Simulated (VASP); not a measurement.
A run of VASP 6.6.1:

INCAR

```
PREC = Accurate ; ENCUT = 520
EDIFF = 1E-7 ; ISMEAR = -1
SIGMA = 0.05 ; LREAL = Auto
LASPH = True ; NELM = 60
ALGO = Fast ; ISIF = 2
LWAVE = False ; LCHARG = False
GGA = PE ; NBANDS = 120
```

KPOINTS

```
regular mesh
0
Gamma
  1 1 2
```

Contents of POSCAR:

```
Cu7Sn4Se12
1.0
    8.2316120000      0.0000000000      0.0000000000
    0.0000000000     12.2714580000      0.0000000000
    0.0000000000      0.0000000000      5.7528120000
Cu Sn Se
7 4 12
Direct
    0.3564064973      0.7412485134      0.3899831943
    0.1963649404      0.2661541929      0.3988310412
    0.7643095909      0.6860635468      0.5473844791
    0.5030484916      0.1900833625      0.9973209623
    0.4764801840      0.8529141362      0.9886990919
   -0.1048883256      0.1919250345      1.1184791020
   -0.0604984783      0.8512191461      0.9718899210
    0.0003644487      0.5021734174      0.0761192961
    0.5167396131      0.4861850972      0.0053886691
    0.3007673345     -0.0308846756      0.4744636188
    0.7484682223      0.0107240721      0.4976696614
    0.0623450182      0.6919960122      0.2105752804
   -0.0823896948      0.3382075708      0.3387039243
    0.0220612925      0.0040256015      0.2343028070
    0.5765456389      0.6746468105      0.2187625808
    0.4846802789      0.2998013765      0.3113086261
    0.5187319325      0.0212688663      0.1709251058
    0.2069339517      0.1452639124      0.7215427864
    0.2380092745      0.8022844555      0.7682677619
    0.2514938751      0.4460920618      0.7876148221
    0.7372189068      0.1827329727      0.7556826123
    0.7189114356      0.8412773771      0.7894226337
    0.7612968153      0.5116995878      0.7355707087
```

Potentials or basis: VASP PAW PBE potentials, release 64 (Cu, Sn_d, Se).

Command:

```sh
$ cat potpaw_PBE.64/Cu/POTCAR potpaw_PBE.64/Sn_d/POTCAR potpaw_PBE.64/Se/POTCAR > POTCAR
$ mpirun -np 1 vasp_std > vasp.out
```

Hardware: 1 thread of Intel(R) Xeon(R) Platinum 8488C (Sapphire Rapids), on a shared host.

Problem. How long does it take, and how much memory?

Solution. It took 7.7 min on 1 thread of Intel(R) Xeon(R) Platinum 8488C (Sapphire Rapids) (shared host), peak memory 0.65 GiB. Counts: scf iterations 25, k points 2.
